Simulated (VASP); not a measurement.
# MoW3Se8 (P-6m2) in VASP: single point with PBE

Aim: the single point of MoW3Se8 with PBE.

Program: VASP 6.6.1. These are calculated values, not measurements. Logs are shortened: lines on timing, memory, paths and dates and some standing lists are left out, and cuts for length are marked.

## 1. The cell of the first run

The structure is hexagonal, space group P-6m2 (No. 187). Conventional cell: a = 3.320 Å, b = 3.320 Å, c = 29.203 Å, α = 90.00°, β = 90.00°, γ = 120.00°. Mo (site symmetry -6m2) has 6 Se at 2.54 Å and 6 Mo at 3.32 Å within 3.4 Å. Within 3.4 Å of W (site symmetry -6m2) lie 6 Se at 2.55 Å and 6 W at 3.32 Å. W (site symmetry 3m) has 6 Se at 2.55 Å and 6 W at 3.32 Å within 3.4 Å. Se (site symmetry 3m) has 3 Mo at 2.54 Å and 7 Se at 3.32 to 3.34 Å within 3.4 Å. Se (site symmetry 3m) has 3 W at 2.55 Å and 7 Se at 3.32 to 3.36 Å within 3.4 Å. Se (site symmetry 3m) has 3 W at 2.55 Å and 7 Se at 3.32 to 3.36 Å within 3.4 Å. Within 3.4 Å of Se (site symmetry 3m) lie 3 W at 2.55 Å and 7 Se at 3.32 to 3.36 Å.

## 2. Single point, PBE, collinear spin

Input file INCAR:

```
SYSTEM = MoW3Se8
PREC     = Accurate       ! precision mode
ENCUT    = 500            ! plane-wave cutoff, eV
EDIFF    = 1E-6           ! SCF threshold, eV
ISMEAR   = 0              ! smearing method
SIGMA    = 0.1            ! smearing width, eV
LREAL    = .False.        ! projectors in reciprocal space
LASPH    = .True.         ! aspherical terms in the spheres
NELM     = 200            ! most SCF steps
ALGO     = Normal         ! electronic algorithm
ISIF     = 2              ! what is computed and relaxed
LWAVE    = .False.        ! write WAVECAR
LCHARG   = .False.        ! write CHGCAR
ISPIN    = 2              ! spin polarisation
MAGMOM   = 1 0 0 0 0 0 0 0 0 0 0 0 ! initial moments
LORBIT   = 11             ! projections on sites
LMAXMIX  = 4              ! l up to which the mixer works
GGA      = PE             ! functional
NBANDS   = 68             ! bands
GGA_COMPAT= .False.
```

Input file KPOINTS:

```
regular mesh
0
Gamma
  6 6 1
  0 0 0
```

Input file POSCAR:

```
MoW3Se8
1.0
    3.3204170208      0.0000000028      0.0000000000
   -1.6602085128      2.8755654898      0.0000000000
    0.0000000000      0.0000000000     29.2034285401
Mo W Se
1 3 8
Direct
    0.6666666667      0.3333333333      0.0000000000
    0.6666666667      0.3333333333      0.5000000000
    0.3333333333      0.6666666667      0.7499691316
    0.3333333333      0.6666666667      0.2500308684
    0.3333333333      0.6666666667      0.0571823569
    0.3333333333      0.6666666667      0.5575247177
    0.6666666667      0.3333333333      0.8074944697
    0.6666666667      0.3333333333      0.3075557953
    0.3333333333      0.6666666667      0.9428176431
    0.3333333333      0.6666666667      0.4424752823
    0.6666666667      0.3333333333      0.6924442047
    0.6666666667      0.3333333333      0.1925055303
```

Potentials or basis: VASP PAW PBE potentials, release 64 (Mo_sv, W_sv, Se).

Launch:

```sh
$ cat potpaw_PBE.64/Mo_sv/POTCAR potpaw_PBE.64/W_sv/POTCAR potpaw_PBE.64/Se/POTCAR > POTCAR
$ mpirun -np 1 vasp_std > vasp.out
```

OUTCAR:

```text
SYSTEM = MoW3Se8
   PREC = Accurate
   ENCUT = 500
   EDIFF = 1E-6
   ISMEAR = 0
   LREAL = .False.
   LASPH = .True.
   NELM = 200
   ISIF = 2
   ISPIN = 2
   LORBIT = 11
   GGA = PE

 ion  position               nearest neighbor table
   1  0.667  0.333  0.000-   5 2.54   9 2.54   5 2.54   9 2.54   5 2.54   9 2.54
   2  0.667  0.333  0.500-   6 2.55  10 2.55   6 2.55  10 2.55   6 2.55  10 2.55
   3  0.333  0.667  0.750-  11 2.55  11 2.55  11 2.55   7 2.55   7 2.55   7 2.55
   4  0.333  0.667  0.250-   8 2.55   8 2.55   8 2.55  12 2.55  12 2.55  12 2.55
   5  0.333  0.667  0.057-   1 2.54   1 2.54   1 2.54
   6  0.333  0.667  0.558-   2 2.55   2 2.55   2 2.55
   7  0.667  0.333  0.807-   3 2.55   3 2.55   3 2.55
   8  0.667  0.333  0.308-   4 2.55   4 2.55   4 2.55
   9  0.333  0.667  0.943-   1 2.54   1 2.54   1 2.54
  10  0.333  0.667  0.442-   2 2.55   2 2.55   2 2.55
  11  0.667  0.333  0.692-   3 2.55   3 2.55   3 2.55
  12  0.667  0.333  0.193-   4 2.55   4 2.55   4 2.55

  LATTYP: Found a hexagonal cell.
 ALAT       =     3.3204170208
 C/A-ratio  =     8.7951086737

  Lattice vectors:

 A1 = (   3.3204170208,   0.0000000028,   0.0000000000)
 A2 = (  -1.6602085128,   2.8755654898,   0.0000000000)
 A3 = (   0.0000000000,   0.0000000000,  29.2034285401)

Analysis of symmetry for initial positions (statically):
=====================================================================
 Subroutine PRICEL returns:
 Original cell was already a primitive cell.

 Routine SETGRP: Setting up the symmetry group for a
 hexagonal supercell.

 Subroutine GETGRP returns: Found 12 space group operations
 (whereof 12 operations were pure point group operations)
 out of a pool of 24 trial point group operations.

The static configuration has the point symmetry D_3h.

Analysis of symmetry for dynamics (positions and initial velocities):
=====================================================================
 Subroutine PRICEL returns:
 Original cell was already a primitive cell.

 Routine SETGRP: Setting up the symmetry group for a
 hexagonal supercell.

 Subroutine GETGRP returns: Found 12 space group operations
 (whereof 12 operations were pure point group operations)
 out of a pool of 24 trial point group operations.

The dynamic configuration has the point symmetry D_3h.

Analysis of structural, dynamic, and magnetic symmetry:
=====================================================================
 Subroutine PRICEL returns:
 Original cell was already a primitive cell.

 Routine SETGRP: Setting up the symmetry group for a
 hexagonal supercell.

 Subroutine GETGRP returns: Found 12 space group operations
 (whereof 12 operations were pure point group operations)
 out of a pool of 24 trial point group operations.

The overall configuration has the point symmetry D_3h.

 Subroutine INISYM returns: Found 12 space group operations
 (whereof 12 operations are pure point group operations),
 and found     1 'primitive' translations

----------------------------------------------------------------------------------------

                                     Primitive cell

  volume of cell :     278.8366

  direct lattice vectors                    reciprocal lattice vectors
     3.320417021  0.000000003  0.000000000     0.301166990  0.173878843  0.000000000
    -1.660208513  2.875565490  0.000000000    -0.000000000  0.347757686  0.000000000
     0.000000000  0.000000000 29.203428540     0.000000000  0.000000000  0.034242555

  length of vectors
     3.320417021  3.320417021 29.203428540     0.347757686  0.347757686  0.034242555

  position of ions in fractional coordinates (direct lattice)
     0.666666667  0.333333333  0.000000000
     0.666666667  0.333333333  0.500000000
     0.333333333  0.666666667  0.749969132
     0.333333333  0.666666667  0.250030868
     0.333333333  0.666666667  0.057182357
     0.333333333  0.666666667  0.557524718
     0.666666667  0.333333333  0.807494470
     0.666666667  0.333333333  0.307555795
     0.333333333  0.666666667  0.942817643
     0.333333333  0.666666667  0.442475282
     0.666666667  0.333333333  0.692444205
     0.666666667  0.333333333  0.192505530

  ion indices of the primitive-cell ions
   primitive index   ion index
                 1           1
                 2           2
                 3           3
                 4           4
                 5           5
                 6           6
                 7           7
                 8           8
                 9           9
                10          10
                11          11
                12          12

----------------------------------------------------------------------------------------

[... 35 lines left out ...]
   total plane-waves  NPLWV = 124416
   dimension x,y,z NGX =    24 NGY =   24 NGZ =  216
   dimension x,y,z NGXF=    48 NGYF=   48 NGZF=  432
   ions per type =               1   3   8
   NGX,Y,Z   is equivalent  to a cutoff of  12.02, 12.02, 12.30 a.u.
   NGXF,Y,Z  is equivalent  to a cutoff of  24.03, 24.03, 24.59 a.u.
 SYSTEM =  MoW3Se8
   PREC   = accura    normal or accurate (medium, high low for compatibility)
   ISTART =      0    job   : 0-new  1-cont  2-samecut
   ICHARG =      2    charge: 1-file 2-atom 10-const
   ISPIN  =      2    spin polarized calculation?
   LNONCOLLINEAR =      F non collinear calculations
   LSORBIT =      F    spin-orbit coupling
   LASPH  =      T    aspherical Exc in radial PAW
   ENCUT  =  500.0 eV  36.75 Ry    6.06 a.u.   6.05  6.05 53.24*2*pi/ulx,y,z
   NELM   =    200;   NELMIN=  2; NELMDL= -5     # of ELM steps
   EDIFF  = 0.1E-05   stopping-criterion for ELM
   LREAL  =      F    real-space projection
   EDIFFG = 0.1E-04   stopping-criterion for IOM
   NSW    =      0    number of steps for IOM
   IBRION =     -1    ionic relax: 0-MD 1-quasi-New 2-CG
   NFREE  =      0    steps in history (QN), initial steepest desc. (CG)
   ISIF   =      2    stress and relaxation
   ISYM   =      2    0-nonsym 1-usesym 2-fastsym
   POTIM  = 0.5000    time-step for ionic-motion
   TEBEG  =    0.0;   TEEND  =   0.0 temperature during run
   PSTRESS=    0.0 pullay stress
   NELECT =     104.0000    total number of electrons
   NUPDOWN=      -1.0000    fix difference up-down
   EMIN   =  10.00;   EMAX   =-10.00  energy-range for DOS
   EFERMI =   0.00;   METHOD = LEGACY
   ISMEAR =     0;   SIGMA  =   0.10  broadening in eV -4-tet -1-fermi 0-gaus
   EFERMI_NEDOS =   21; number of points for ismear=-14 and -15
   IALGO  =     38    algorithm
   IMIX   =      4    mixing-type and parameters
     AMIX     =   0.40;   BMIX     =  1.00
     AMIX_MAG =   1.60;   BMIX_MAG =  1.00
  volume/ion in A,a.u.               =      23.24       156.81
  Fermi-wavevector in a.u.,A,eV,Ry     =   1.178427  2.226904 18.894278  1.388690
  Thomas-Fermi vector in A             =   2.314756
   LORBIT       =     11    0 simple, 1 ext, 2 COOP (PROOUT), +10 PAW based schemes
   GGA     = PE    functional components
   LHFCALC =     F    Hartree Fock is set to
   AEXX    =    0.0000 exact exchange contribution
   IVDW    =     0    specifies the selected vdW correction
   LEPSILON=     F    determine dielectric tensor
   LRPA    =     F    only Hartree local field effects (RPA)
 spin polarized calculation
 Gauss-broadening in eV      SIGMA  =   0.10
  energy-cutoff  :      500.00
  volume of cell :      278.84
 maximum number of plane-waves:      7146
   NGX = 13   NGY = 13   NGZ =107

 number of electron     103.9999994 magnetization       0.0003883

 Free energy of the ion-electron system (eV)
  ---------------------------------------------------
  ext. energy  EPLUGINS =         0.00000000
  ---------------------------------------------------
  free energy    TOTEN  =       -84.86435347 eV

  energy without entropy =      -84.86435347  energy(sigma->0) =      -84.86435347

 E-fermi :   5.2968     XC(G=0):  -9.8113

 val. band max:        4.6342144415   @ k =   0.3333   0.3333   0.0000
 cond. band min:       5.8364051087   @ k =   0.3333   0.3333   0.0000
 fundamental gap:      1.2021906671
 Fermi energy:         5.2967766831

 spin component 1

 k-point     1 :       0.0000    0.0000    0.0000
  band No.  band energies     occupation
      1     -69.4737      1.00000
      2     -69.4736      1.00000
      3     -69.4736      1.00000
      4     -56.4529      1.00000
      5     -33.6952      1.00000
      6     -33.6951      1.00000
[... 458 lines left out ...]
     63       8.0215      0.00000
     64       8.0339      0.00000
 Fermi energy:         5.2967766831

 spin component 2

 k-point     1 :       0.0000    0.0000    0.0000
  band No.  band energies     occupation
      1     -69.4737      1.00000
      2     -69.4736      1.00000
      3     -69.4736      1.00000
      4     -56.4529      1.00000
      5     -33.6952      1.00000
      6     -33.6951      1.00000
[... 458 lines left out ...]
     63       8.0215      0.00000
     64       8.0339      0.00000
 [bands above 64 left out]

------------------------ aborting loop because EDIFF is reached ----------------------------------------

  FORCE on cell =-STRESS in cart. coord.  units (eV):
  Direction    XX          YY          ZZ          XY          YZ          ZX
  --------------------------------------------------------------------------------------
  -------------------------------------------------------------------------------------
  Total        0.3406451      0.3406451      0.3983107      0.0000000      0.0000000      0.0000000
  in kB        1.9573253      1.9573253      2.2886679      0.0000000      0.0000000      0.0000000
  external PRESSURE =       2.0677728 kB  Pullay stress =       0.0000000 kB

 VOLUME and BASIS-vectors are now :
 -----------------------------------------------------------------------------
  energy-cutoff  :      500.00
  volume of cell :      278.84
      direct lattice vectors                 reciprocal lattice vectors
     3.320417021  0.000000003  0.000000000     0.301166990  0.173878843  0.000000000
    -1.660208513  2.875565490  0.000000000    -0.000000000  0.347757686  0.000000000
     0.000000000  0.000000000 29.203428540     0.000000000  0.000000000  0.034242555

 POSITION                                       TOTAL-FORCE (eV/Angst)
 -----------------------------------------------------------------------------------
      1.66021      0.95852      0.00000        -0.000000      0.000000      0.000000
      1.66021      0.95852     14.60171         0.000000     -0.000000      0.000000
     -0.00000      1.91704     21.90167        -0.000000      0.000000      0.000280
     -0.00000      1.91704      7.30176         0.000000      0.000000     -0.000280
     -0.00000      1.91704      1.66992         0.000000     -0.000000      0.016756
     -0.00000      1.91704     16.28163         0.000000     -0.000000      0.016535
      1.66021      0.95852     23.58161         0.000000     -0.000000      0.017231
      1.66021      0.95852      8.98168         0.000000     -0.000000      0.016465
     -0.00000      1.91704     27.53351         0.000000     -0.000000     -0.016756
     -0.00000      1.91704     12.92180         0.000000     -0.000000     -0.016535
      1.66021      0.95852     20.22174        -0.000000     -0.000000     -0.016465
      1.66021      0.95852      5.62182         0.000000     -0.000000     -0.017231
 -----------------------------------------------------------------------------------
    total drift:                               -0.000000      0.000000      0.000000

  FREE ENERGIE OF THE ION-ELECTRON SYSTEM (eV)
  ---------------------------------------------------
  free  energy   TOTEN  =       -84.8643534682 eV

  energy  without entropy=      -84.8643534682  energy(sigma->0) =      -84.86435347

 total charge

# of ion       s       p       d       tot
------------------------------------------
    1        2.269   6.179   3.921  12.368
    2        2.306   6.269   3.351  11.925
    3        2.306   6.268   3.351  11.925
    4        2.306   6.268   3.351  11.925
    5        1.478   2.323   0.060   3.860
    6        1.474   2.345   0.066   3.885
    7        1.474   2.345   0.066   3.885
    8        1.474   2.345   0.066   3.885
    9        1.478   2.323   0.060   3.860
   10        1.474   2.345   0.066   3.885
   11        1.474   2.345   0.066   3.885
   12        1.474   2.345   0.066   3.885
--------------------------------------------------
tot         20.988  43.700  14.488  79.175

 magnetization (x)

# of ion       s       p       d       tot
------------------------------------------
    1       -0.000   0.000  -0.000  -0.000
    2       -0.000   0.000  -0.000  -0.000
    3       -0.000  -0.000  -0.000  -0.000
    4       -0.000  -0.000  -0.000  -0.000
    5       -0.000  -0.000   0.000  -0.000
    6       -0.000  -0.000   0.000  -0.000
    7        0.000   0.000  -0.000   0.000
    8        0.000   0.000  -0.000   0.000
    9       -0.000  -0.000   0.000  -0.000
   10       -0.000  -0.000   0.000  -0.000
   11        0.000   0.000  -0.000   0.000
   12        0.000   0.000  -0.000   0.000
--------------------------------------------------
tot         -0.000   0.000  -0.000  -0.000
```

Run time: 8 min. Hardware: 1 thread of AMD EPYC 7R43 (Zen 3), shared host; peak memory 0.52 GiB.

Results:

```yaml
Free_energy: -84.8644 eV
Pressure: 0.2 GPa
Largest_force: 0.017 eV/Å
Band_gap_on_the_k_mesh: 1.20 eV
Net_moment: 0.00 μB per cell
Valence_electrons_inside_the_program's_atomic_spheres: Mo 12.37; W 11.93; Se 3.86, 3.88 (each value once)
```

Forces on the atoms (eV/Å):
```
Mo   0.000  0.000  0.000
W    0.000  0.000  0.000
W    0.000  0.000  0.000
W    0.000  0.000  0.000
Se   0.000  0.000  0.017
Se   0.000  0.000  0.017
Se   0.000  0.000  0.017
Se   0.000  0.000  0.016
Se   0.000  0.000 -0.017
Se   0.000  0.000 -0.017
Se   0.000  0.000 -0.016
Se   0.000  0.000 -0.017
```

Caveat: spin-orbit coupling is left out, which moves the levels of the heavy elements; an odd mesh through Γ misses points on the zone boundary, where band edges can lie; this functional lacks dispersion, which binds the layers, so the pressure and a relaxed spacing across them are unreliable.
